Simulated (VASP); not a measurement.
# ReOs (P-6m2) in VASP: notebook

Runs on ReOs. Level: r2SCAN. Tasks: single point.

Everything below comes from runs of VASP 6.6.1. Logs are shortened: lines on timing, memory, paths and dates and some standing lists are left out, and cuts for length are marked.

**1. The cell of the first run**

The structure is hexagonal, space group P-6m2 (No. 187). Conventional cell: a = 2.781 Å, b = 2.781 Å, c = 4.338 Å, α = 90.00°, β = 90.00°, γ = 120.00°. Within 3.6 Å of Re (site symmetry -6m2) lie 6 Os at 2.70 Å and 6 Re at 2.78 Å. Os (site symmetry -6m2) has 6 Re at 2.70 Å and 6 Os at 2.78 Å within 3.6 Å.

**2. Single point, r2SCAN (biaxial strain in the a-b plane: +1.0 %)**

POSCAR reads:

```
ReOs
1.0
    2.7807560965      0.0000000000      0.0000000000
   -1.3903780483      2.4082054213      0.0000000000
    0.0000000000      0.0000000000      4.3380801482
Re Os
1 1
Direct
    0.6666666667      0.3333333333      0.5000000000
    0.0000000000      0.0000000000      0.0000000000
```

INCAR.step1 reads:

```
ALGO = Normal
EDIFF = 1E-4
ENCUT = 520
GGA = PE
ISMEAR = 0
LASPH = True
LCHARG = False
LREAL = False
LWAVE = True
NBANDS = 14
NELM = 60
PREC = Accurate
SIGMA = 0.1
```

INCAR.step2 reads:

```
ALGO = Normal
EDIFF = 1E-7
ENCUT = 520
ISIF = 2
ISMEAR = 0
ISTART = 1
LASPH = True
LCHARG = True
LELF = True
LMIXTAU = True
LREAL = False
LVHAR = True
LWAVE = False
METAGGA = R2SCAN
NBANDS = 14
NELM = 60
PREC = Accurate
SIGMA = 0.1
```

KPOINTS reads:

```
k-points
0
Gamma
  18 18 10
```

Potentials or basis: VASP PAW PBE potentials, release 64 (Re, Os).

Started as:

```bash
$ cat potpaw_PBE.64/Re/POTCAR potpaw_PBE.64/Os/POTCAR > POTCAR
$ cp INCAR.step1 INCAR
$ mpirun -np 1 vasp_std > vasp.out
$ cp INCAR.step2 INCAR
$ mpirun -np 1 vasp_std > vasp.out
```

OUTCAR:

```text
EDIFF = 1E-7
   ENCUT = 520
   ISIF = 2
   ISMEAR = 0
   ISTART = 1
   LASPH = True
   LREAL = False
   METAGGA = R2SCAN
   NELM = 60
   PREC = Accurate

 ion  position               nearest neighbor table
   1  0.667  0.333  0.500-   2 2.70   2 2.70   2 2.70   2 2.70   2 2.70   2 2.70
   2  0.000  0.000  0.000-   1 2.70   1 2.70   1 2.70   1 2.70   1 2.70   1 2.70

  LATTYP: Found a hexagonal cell.
 ALAT       =     2.7807560965
 C/A-ratio  =     1.5600361908

  Lattice vectors:

 A1 = (   2.7807560965,   0.0000000000,   0.0000000000)
 A2 = (  -1.3903780483,   2.4082054213,   0.0000000000)
 A3 = (   0.0000000000,   0.0000000000,   4.3380801482)

Analysis of symmetry for initial positions (statically):
=====================================================================
 Subroutine PRICEL returns:
 Original cell was already a primitive cell.

 Routine SETGRP: Setting up the symmetry group for a
 hexagonal supercell.

 Subroutine GETGRP returns: Found 12 space group operations
 (whereof 12 operations were pure point group operations)
 out of a pool of 24 trial point group operations.

The static configuration has the point symmetry D_3h.

Analysis of symmetry for dynamics (positions and initial velocities):
=====================================================================
 Subroutine PRICEL returns:
 Original cell was already a primitive cell.

 Routine SETGRP: Setting up the symmetry group for a
 hexagonal supercell.

 Subroutine GETGRP returns: Found 12 space group operations
 (whereof 12 operations were pure point group operations)
 out of a pool of 24 trial point group operations.

The dynamic configuration has the point symmetry D_3h.

 Subroutine INISYM returns: Found 12 space group operations
 (whereof 12 operations are pure point group operations),
 and found     1 'primitive' translations

----------------------------------------------------------------------------------------

                                     Primitive cell

  volume of cell :      29.0505

  direct lattice vectors                    reciprocal lattice vectors
     2.780756097  0.000000000  0.000000000     0.359614423  0.207623484  0.000000000
    -1.390378048  2.408205421  0.000000000     0.000000000  0.415246968  0.000000000
     0.000000000  0.000000000  4.338080148     0.000000000  0.000000000  0.230516718

  length of vectors
     2.780756097  2.780756097  4.338080148     0.415246968  0.415246968  0.230516718

  position of ions in fractional coordinates (direct lattice)
[... 91 lines left out ...]
   NUPDOWN=      -1.0000    fix difference up-down
   EMIN   =  10.00;   EMAX   =-10.00  energy-range for DOS
   EFERMI =   0.00;   METHOD = LEGACY
   ISMEAR =     0;   SIGMA  =   0.10  broadening in eV -4-tet -1-fermi 0-gaus
   EFERMI_NEDOS =   21; number of points for ismear=-14 and -15
   IALGO  =     38    algorithm
   IMIX   =      4    mixing-type and parameters
     AMIX     =   0.40;   BMIX     =  1.00
     AMIX_MAG =   1.60;   BMIX_MAG =  1.00
  volume/ion in A,a.u.               =      14.53        98.02
  Fermi-wavevector in a.u.,A,eV,Ry     =   1.313370  2.481910 23.469261  1.724942
  Thomas-Fermi vector in A             =   2.443698
   LORBIT       =      0    0 simple, 1 ext, 2 COOP (PROOUT), +10 PAW based schemes
   METAGGA = R2SCAN    functional components
   LHFCALC =     F    Hartree Fock is set to
   AEXX    =    0.0000 exact exchange contribution
   IVDW    =     0    specifies the selected vdW correction
   LEPSILON=     F    determine dielectric tensor
   LRPA    =     F    only Hartree local field effects (RPA)
 non-spin polarized calculation
 Gauss-broadening in eV      SIGMA  =   0.10
  energy-cutoff  :      520.00
  volume of cell :       29.05
 maximum number of plane-waves:       797
 NGX is ok and might be reduce to    24
   NGX = 11   NGY = 11   NGZ = 17

 number of electron      14.9999999 magnetization

 Free energy of the ion-electron system (eV)
  ---------------------------------------------------
  ext. energy  EPLUGINS =         0.00000000
  ---------------------------------------------------
  free energy    TOTEN  =      -105.62465646 eV

  energy without entropy =     -105.61789961  energy(sigma->0) =     -105.62127804

 E-fermi :   8.2334     XC(G=0): -15.1090

 val. band max:        8.2284560991   @ k =   0.3333   0.3333   0.4000
 cond. band min:       8.2341211597   @ k =   0.3889   0.0556   0.5000
 fundamental gap:      0.0056650606
 Fermi energy:         8.2333593985

 k-point     1 :       0.0000    0.0000    0.0000
  band No.  band energies     occupation
      1      -2.4919      2.00000
      2       0.8952      2.00000
      3       5.7144      2.00000
      4       5.7144      2.00000
      5       6.3460      2.00000
      6       6.9918      2.00000
      7       6.9918      2.00000
      8       7.2497      2.00000
      9       7.2497      2.00000
     10       8.8493      0.00000
     11      10.9689      0.00000
     12      10.9689      0.00000
     13      18.5036      0.00000
     14      22.9606      0.00000
[... 377 lines left out ...]
      1       1.8111      2.00000
      2       2.0618      2.00000
      3       2.3894      2.00000
      4       5.1505      2.00000
      5       5.1830      2.00000
      6       6.3723      2.00000
      7       7.1210      2.00000
      8      10.4931      0.00000
      9      11.2903      0.00000
     10      11.8434      0.00000
     11      13.0941      0.00000
     12      16.0157      0.00000
     13      18.6247      0.00000
     14      19.4582      0.00000

 [... further k-points ...]

------------------------ aborting loop because EDIFF is reached ----------------------------------------

  FORCE on cell =-STRESS in cart. coord.  units (eV):
  Direction    XX          YY          ZZ          XY          YZ          ZX
  --------------------------------------------------------------------------------------
  -------------------------------------------------------------------------------------
  Total       -1.3560935     -1.3560935      0.0642572      0.0000000     -0.0000000      0.0000000
  in kB      -74.7904596    -74.7904596      3.5438749      0.0000000     -0.0000000      0.0000000
  external PRESSURE =     -48.6790148 kB  Pullay stress =       0.0000000 kB

 VOLUME and BASIS-vectors are now :
 -----------------------------------------------------------------------------
  energy-cutoff  :      520.00
  volume of cell :       29.05
      direct lattice vectors                 reciprocal lattice vectors
     2.780756097  0.000000000  0.000000000     0.359614423  0.207623484  0.000000000
    -1.390378048  2.408205421  0.000000000     0.000000000  0.415246968  0.000000000
     0.000000000  0.000000000  4.338080148     0.000000000  0.000000000  0.230516718

 POSITION                                       TOTAL-FORCE (eV/Angst)
 -----------------------------------------------------------------------------------
      1.39038      0.80274      2.16904        -0.000000      0.000000      0.000000
      0.00000      0.00000      0.00000         0.000000      0.000000      0.000000
 -----------------------------------------------------------------------------------
    total drift:                                0.000000     -0.000000      0.000000

  FREE ENERGIE OF THE ION-ELECTRON SYSTEM (eV)
  ---------------------------------------------------
  free  energy   TOTEN  =      -105.6246564572 eV

  energy  without entropy=     -105.6178996128  energy(sigma->0) =     -105.62127804
```

OSZICAR.step1:

```text
N       E                     dE             d eps       ncg     rms          rms(c)
DAV:   1     0.528467956981E+02    0.52847E+02   -0.69231E+03  9828   0.116E+03
DAV:   2    -0.232462954577E+02   -0.76093E+02   -0.65791E+02  9474   0.311E+02
DAV:   3    -0.252819749849E+02   -0.20357E+01   -0.19827E+01  9560   0.480E+01
DAV:   4    -0.252989731436E+02   -0.16998E-01   -0.16928E-01  8490   0.369E+00
DAV:   5    -0.252992674493E+02   -0.29431E-03   -0.29425E-03  9068   0.401E-01    0.338E+01
DAV:   6    -0.242241930432E+02    0.10751E+01   -0.11743E+00 10722   0.131E+01    0.146E+01
DAV:   7    -0.241751892142E+02    0.49004E-01   -0.16867E+00 11836   0.406E+01    0.538E+00
DAV:   8    -0.238414569544E+02    0.33373E+00   -0.78884E-01 11896   0.217E+01    0.786E-01
DAV:   9    -0.238359122568E+02    0.55447E-02   -0.36193E-02  9664   0.198E+00    0.345E-01
DAV:  10    -0.238355574263E+02    0.35483E-03   -0.57779E-04  9044   0.575E-01    0.140E-01
DAV:  11    -0.238354779085E+02    0.79518E-04   -0.27068E-04  6162   0.444E-01
   1 F= -.23835478E+02 E0= -.23831813E+02  d E =-.732982E-02
```

Run time: 5.6 min. Hardware: 1 thread of AMD EPYC 7R13 (Zen 3), shared host; peak memory 0.21 GiB.

Results:

```yaml
Free_energy: -105.6247 eV
Pressure: -4.9 GPa
Band_gap_on_the_k_mesh: zero (an odd number of electrons rules out a gap without spin polarisation)
```

Levels at points of the mesh, in eV from the Fermi level:
```
           k point  band 3  band 4  band 5  band 6  band 7  band 8  band 9  band 10  band 11  band 12
(0.00, 0.00, 0.00)   -2.52   -2.52   -1.89   -1.24   -1.24   -0.98   -0.98     0.62     2.74     2.74
(0.50, 0.00, 0.00)   -5.93   -2.99   -2.49   -1.81   -1.04    2.39    3.83     4.04     5.13     6.73
(0.00, 0.00, 0.50)   -3.15   -2.86   -2.86   -2.57   -2.38   -2.38    1.46     1.46     2.28     2.28
(0.50, 0.00, 0.50)   -4.84   -4.53   -0.97    0.02    0.17    0.63    2.54     3.87     4.03     4.43
```

Caveat: the cell differs from its parent crystal (biaxial strain in the a-b plane: +1.0 %); the stress differs along the axes, from -7 to 0 GPa; the PAW data sets were made with another functional, which shifts forces and pressure a little; spin-orbit coupling is left out, which moves the levels of the heavy elements.

**3. Single point, r2SCAN (biaxial strain in the a-b plane: +2.0 %, then relaxed in part)**

POSCAR reads:

```
ReOs
1.0
    2.8082883351      0.0000000000      0.0000000000
   -1.4041441675      2.4320490393      0.0000000000
    0.0000000000      0.0000000000      4.3144188934
Re Os
1 1
Direct
    0.6666666667      0.3333333333      0.5000000000
    0.0000000000      0.0000000000      0.0000000000
```

INCAR.step1 reads:

```
  PREC = Accurate
  ENCUT = 520
  ISMEAR = 0
  SIGMA = 0.1
  LREAL = F
  LASPH = T
  NELM = 60
  NBANDS = 14
  GGA = PE
  ALGO = Normal
  EDIFF = 1E-4
  LWAVE = T
  LCHARG = F
```

INCAR.step2 reads:

```
  PREC = Accurate
  ENCUT = 520
  EDIFF = 1E-6
  ISMEAR = 0
  SIGMA = 0.1
  LREAL = F
  LASPH = T
  NELM = 60
  ALGO = Normal
  ISIF = 2
  LWAVE = F
  LCHARG = F
  METAGGA = R2SCAN
  LMIXTAU = T
  NBANDS = 14
  ISTART = 1
```

KPOINTS reads:

```
Automatic mesh
0
Gamma
  18 18 10
```

Potentials or basis: VASP PAW PBE potentials, release 64 (Re, Os).

Started as:

```bash
$ cat potpaw_PBE.64/Re/POTCAR potpaw_PBE.64/Os/POTCAR > POTCAR
$ cp INCAR.step1 INCAR
$ mpirun -np 1 vasp_std > vasp.out
$ cp INCAR.step2 INCAR
$ mpirun -np 1 vasp_std > vasp.out
```

Wall time 4.5 min (1 thread of AMD EPYC 7R13 (Zen 3), shared host); peak memory 0.21 GiB.

It converged, with:

```yaml
Free_energy: -105.5846 eV
Pressure: -9.8 GPa
Band_gap_on_the_k_mesh: zero (an odd number of electrons rules out a gap without spin polarisation)
```

Stress tensor (GPa, compression positive):
```
-14.69   0.00   0.00
  0.00 -14.69   0.00
  0.00   0.00   0.03
```

Levels at points of the mesh, in eV from the Fermi level:
| k point | band 5 | band 6 | band 7 | band 8 | band 9 | band 10 |
| --- | --- | --- | --- | --- | --- | --- |
| (0.00, 0.00, 0.00) | -1.66 | -1.20 | -1.20 | -1.10 | -1.10 | 0.79 |
| (0.50, 0.00, 0.00) | -2.53 | -1.67 | -0.90 | 2.22 | 3.83 | 3.86 |
| (0.00, 0.00, 0.50) | -2.86 | -2.42 | -2.42 | -2.41 | 1.46 | 1.46 |
| (0.50, 0.00, 0.50) | -1.03 | -0.06 | 0.15 | 0.61 | 2.39 | 3.77 |

Caveat: the cell differs from its parent crystal (biaxial strain in the a-b plane: +2.0 %, then relaxed in part); the stress differs along the axes, from -15 to 0 GPa; the PAW data sets were made with another functional, which shifts forces and pressure a little; spin-orbit coupling is left out, which moves the levels of the heavy elements.

**4. Single point, r2SCAN (biaxial strain in the a-b plane: +2.0 %)**

POSCAR: that of step 3 with these lines changed.

```diff
@@ -4,3 +4,3 @@
    -1.4041441675      2.4320490393      0.0000000000
-    0.0000000000      0.0000000000      4.3144188934
+    0.0000000000      0.0000000000      4.3118945537
 Re Os
```

INCAR.step1 reads:

```
PREC = Accurate ; ENCUT = 520
ISMEAR = 0 ; SIGMA = 0.1
LREAL = F ; LASPH = T
NELM = 60 ; NBANDS = 14
GGA = PE ; ALGO = Normal
EDIFF = 1E-4 ; LWAVE = T
LCHARG = F
```

INCAR.step2 reads:

```
PREC = Accurate ; ENCUT = 520
EDIFF = 1E-6 ; ISMEAR = 0
SIGMA = 0.1 ; LREAL = F
LASPH = T ; NELM = 60
ALGO = Normal ; ISIF = 2
LWAVE = F ; LCHARG = F
METAGGA = R2SCAN ; LMIXTAU = T
NBANDS = 14 ; ISTART = 1
```

KPOINTS reads:

```
regular mesh
0
Gamma
  18 18 10
```

Started as:

```bash
$ cat potpaw_PBE.64/Re/POTCAR potpaw_PBE.64/Os/POTCAR > POTCAR
$ cp INCAR.step1 INCAR
$ mpirun -np 1 vasp_std > vasp.out
$ cp INCAR.step2 INCAR
$ mpirun -np 1 vasp_std > vasp.out
```

Wall time 4.6 min (1 thread of AMD EPYC 7R13 (Zen 3), shared host); peak memory 0.21 GiB.

The run converged. Its results:

- Free energy: -105.5846 eV
- Pressure: -9.5 GPa
- Band gap on the k mesh: zero (an odd number of electrons rules out a gap without spin polarisation)

Stress tensor (GPa, compression positive):
```
-14.56   0.00   0.00
  0.00 -14.56   0.00
  0.00   0.00   0.49
```

Levels at points of the mesh, in eV from the Fermi level:
| k point | band 5 | band 6 | band 7 | band 8 | band 9 | band 10 |
| --- | --- | --- | --- | --- | --- | --- |
| (0.00, 0.00, 0.00) | -1.65 | -1.20 | -1.20 | -1.11 | -1.11 | 0.80 |
| (0.50, 0.00, 0.00) | -2.53 | -1.67 | -0.90 | 2.22 | 3.84 | 3.86 |
| (0.00, 0.00, 0.50) | -2.86 | -2.42 | -2.42 | -2.41 | 1.47 | 1.47 |
| (0.50, 0.00, 0.50) | -1.03 | -0.06 | 0.15 | 0.61 | 2.39 | 3.77 |

Caveat: the cell differs from its parent crystal (biaxial strain in the a-b plane: +2.0 %); the stress differs along the axes, from -15 to 0 GPa; the PAW data sets were made with another functional, which shifts forces and pressure a little; spin-orbit coupling is left out, which moves the levels of the heavy elements.

**5. Summary**

| cell | gap on the mesh (eV) | pressure (GPa) |
| --- | --- | --- |
| a = 2.781, b = 2.781, c = 4.338 Å, angles 90.0, 90.0, 120.0°, 2 atoms | none | -4.9 |
| a = 2.808, b = 2.808, c = 4.314 Å, angles 90.0, 90.0, 120.0°, 2 atoms | none | -9.8 |
| a = 2.808, b = 2.808, c = 4.312 Å, angles 90.0, 90.0, 120.0°, 2 atoms | none | -9.5 |

Alike in all rows: task single point; level r2SCAN; potentials or basis VASP PAW PBE potentials, release 64 (Re, Os); no spin polarisation; k mesh 18 × 18 × 10; cutoff (eV) 520; smearing gaussian 0.1 eV.

Caveats: the PAW data sets were made with another functional, which shifts forces and pressure a little; spin-orbit coupling is left out, which moves the levels of the heavy elements; the stress differs along the axes, from -15 to 0 GPa (at least some runs); the stress differs along the axes, from -7 to 0 GPa (at least some runs).

Total energies depend on the potentials used, so only differences within one code and one set of settings carry meaning.

The gap in the log of VASP goes by the Fermi energy; the results here count the filled bands.